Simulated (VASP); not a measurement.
# Mg₁₂O₁₂F: adsorption on a surface, by site

Mg₁₂O₁₂F, slab, 25 atoms in the cell. RPBE; PAW potentials Mg, O, F (PBE set).

| Site | Adsorption energy (eV per adsorbate) | Height over the top plane (Å) | Shortest bond to the surface (Å) | Moved sideways (Å) | Time (s) |
|---|---|---|---|---|---|
| top | -0.91 | 2.15 | 1.88 | 0.00 | 2613 |
| bridge | -1.03 | 1.79 | 1.97 | 0.03 | 2209 |
| fourfold hollow | -0.97 | 1.62 | 2.10 | 0.00 | 2197 |

Limits: F on the (100) face, one per 2×2 surface cell, energies counted from the clean slab and half an F₂ molecule; the slab has 3 atomic planes, and only the top 2 and the adsorbate move.

## Input of the first row

INCAR.step1:
```
PREC = Accurate
ENCUT = 525
EDIFF = 1E-6
ISMEAR = 0
SIGMA = 0.01
LREAL = F
LASPH = T
ALGO = Normal
NELM = 120
LWAVE = F
LCHARG = F
GGA = RP
IBRION = 2
NSW = 40
EDIFFG = -0.01
ISYM = 0
```

INCAR.step2:
```
PREC = Accurate
ENCUT = 525
EDIFF = 1E-6
ISMEAR = 0
SIGMA = 0.05
LREAL = Auto
LASPH = T
ALGO = Normal
NELM = 120
LWAVE = F
LCHARG = F
GGA = RP
LVHAR = T
LVACPOTAV = T
LDIPOL = T
IDIPOL = 3
DIPOL = 0.5 0.5 0.5
AMIN = 0.01
IBRION = 2
NSW = 120
EDIFFG = -0.03
ISIF = 2
```

INCAR.step3, as INCAR.step2 but for:
```
+ ISPIN = 2
+ MAGMOM = 0 0 0 0 0 0 0 0 0 0 0 0 0 0 0 0 0 0 0 0 0 0 0 0 1
```

KPOINTS.step1:
```
Automatic mesh
0
Gamma
  1 1 1
  0 0 0
```

KPOINTS.step2:
```
Automatic mesh
0
Gamma
  3 3 1
  0 0 0
```

POSCAR.step1:
```
F
1.0
   11.4200000000      0.0000000000      0.0000000000
    0.0000000000     11.7200000000      0.0000000000
    0.0000000000      0.0000000000     12.0200000000
F
2
Direct
    0.5000000000      0.5000000000      0.4409317803
    0.5000000000      0.5000000000      0.5590682197
```

POSCAR.step2:
```
MgO
1.0
    6.0637447887      0.0000000000      0.0000000000
    0.0000000000      6.0637447887      0.0000000000
    0.0000000000      0.0000000000     16.2877150587
Mg O
12 12
Selective dynamics
Direct
    0.1250000000      0.1250000000      0.3683757960  F F F
    0.1250000000      0.6250000000      0.3683757960  F F F
    0.6250000000      0.1250000000      0.3683757960  F F F
    0.6250000000      0.6250000000      0.3683757960  F F F
    0.3750000000      0.3750000000      0.5000000000  T T T
    0.3750000000      0.8750000000      0.5000000000  T T T
    0.8750000000      0.3750000000      0.5000000000  T T T
    0.8750000000      0.8750000000      0.5000000000  T T T
    0.6250000000      0.6250000000      0.6316242040  T T T
    0.6250000000      0.1250000000      0.6316242040  T T T
    0.1250000000      0.6250000000      0.6316242040  T T T
    0.1250000000      0.1250000000      0.6316242040  T T T
    0.3750000000      0.3750000000      0.3683757960  F F F
    0.3750000000      0.8750000000      0.3683757960  F F F
    0.8750000000      0.3750000000      0.3683757960  F F F
    0.8750000000      0.8750000000      0.3683757960  F F F
    0.6250000000      0.6250000000      0.5000000000  T T T
    0.6250000000      0.1250000000      0.5000000000  T T T
    0.1250000000      0.6250000000      0.5000000000  T T T
    0.1250000000      0.1250000000      0.5000000000  T T T
    0.8750000000      0.8750000000      0.6316242040  T T T
    0.8750000000      0.3750000000      0.6316242040  T T T
    0.3750000000      0.8750000000      0.6316242040  T T T
    0.3750000000      0.3750000000      0.6316242040  T T T
```

POSCAR.step3:
```
Mg12O12F
1.0
    6.0637447887      0.0000000000      0.0000000000
    0.0000000000      6.0637447887      0.0000000000
    0.0000000000      0.0000000000     18.2281150580
Mg O F
12 12 1
Selective dynamics
Direct
    0.1250000000      0.1250000000      0.3291618459  F F F
    0.1250000000      0.6250000000      0.3291618459  F F F
    0.6250000000      0.1250000000      0.3291618459  F F F
    0.6250000000      0.6250000000      0.3291618459  F F F
    0.3750000000      0.3750000000      0.4467745295  T T T
    0.3750000000      0.8750000000      0.4467745295  T T T
    0.8750000000      0.3750000000      0.4467745295  T T T
    0.8750000000      0.8750000000      0.4467745295  T T T
    0.6250000000      0.6250000000      0.5643872132  T T T
    0.6250000000      0.1250000000      0.5643872132  T T T
    0.1250000000      0.6250000000      0.5643872132  T T T
    0.1250000000      0.1250000000      0.5643872132  T T T
    0.3750000000      0.3750000000      0.3291618459  F F F
    0.3750000000      0.8750000000      0.3291618459  F F F
    0.8750000000      0.3750000000      0.3291618459  F F F
    0.8750000000      0.8750000000      0.3291618459  F F F
    0.6250000000      0.6250000000      0.4467745295  T T T
    0.6250000000      0.1250000000      0.4467745295  T T T
    0.1250000000      0.6250000000      0.4467745295  T T T
    0.1250000000      0.1250000000      0.4467745295  T T T
    0.8750000000      0.8750000000      0.5643872132  T T T
    0.8750000000      0.3750000000      0.5643872132  T T T
    0.3750000000      0.8750000000      0.5643872132  T T T
    0.3750000000      0.3750000000      0.5643872132  T T T
    0.6250000000      0.6250000000      0.6708381541  T T T
```

Commands (each step's output is kept before the next begins):
```
cat potpaw_PBE.64/F/POTCAR > POTCAR
cp INCAR.step1 INCAR
cp KPOINTS.step1 KPOINTS
cp POSCAR.step1 POSCAR
mpirun -np 4 vasp_gam > vasp.out
cat potpaw_PBE.64/Mg/POTCAR potpaw_PBE.64/O/POTCAR > POTCAR
rm WAVECAR CHG
cp INCAR.step2 INCAR
cp KPOINTS.step2 KPOINTS
cp POSCAR.step2 POSCAR
mpirun -np 4 vasp_std > vasp.out
cat potpaw_PBE.64/Mg/POTCAR potpaw_PBE.64/O/POTCAR potpaw_PBE.64/F/POTCAR > POTCAR
rm WAVECAR CHG
cp INCAR.step3 INCAR
cp POSCAR.step3 POSCAR
mpirun -np 4 vasp_std > vasp.out
```

VASP 6.6.1 took 2613 s on 4 cores (Intel Xeon 6975P-C (Granite Rapids)), a shared host.
